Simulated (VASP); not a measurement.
Task: What does LDA (Ceperley-Alder, Perdew-Zunger), VASP's LDA PAW potentials (set 64) (VASP) give for K₂S (antifluorite)?

Result: 
```json
{
  "space_group": "Fm-3m (225)",
  "cell": "a = b = c = 7.2046 Å, α = β = γ = 90.00°",
  "volume_per_atom": "31.16 Å³/atom",
  "band gap (over mesh and band path)": "2.30 eV",
  "smallest direct gap (over mesh and band path)": "2.60 eV",
  "hill_bulk_modulus": "23.6 GPa",
  "hill_shear_modulus": "10.7 GPa",
  "Poisson's ratio": "0.303",
  "band_edge_character": "indirect, X to Γ",
  "density": "1.96 g/cm³",
  "optical Γ-point spectrum": "134 (×3), 181 (×3) cm⁻¹",
  "C11": "39.8 GPa",
  "C12": "15.5 GPa",
  "C44": "9.9 GPa"
}
```
Measured: a 7.391 Å (computed value off by -2.5 %), as given by Syrotyuk et al., Condensed Matter Physics (2015), arXiv:1510.06546. The calculation is for a static lattice, while the measured a holds thermal and zero-point effects, which are part of the difference.

The compound is K2S in the antifluorite structure. It was relaxed first, which changed the volume by -8 %. Symmetry was kept, so distortions that lower it aren't found.
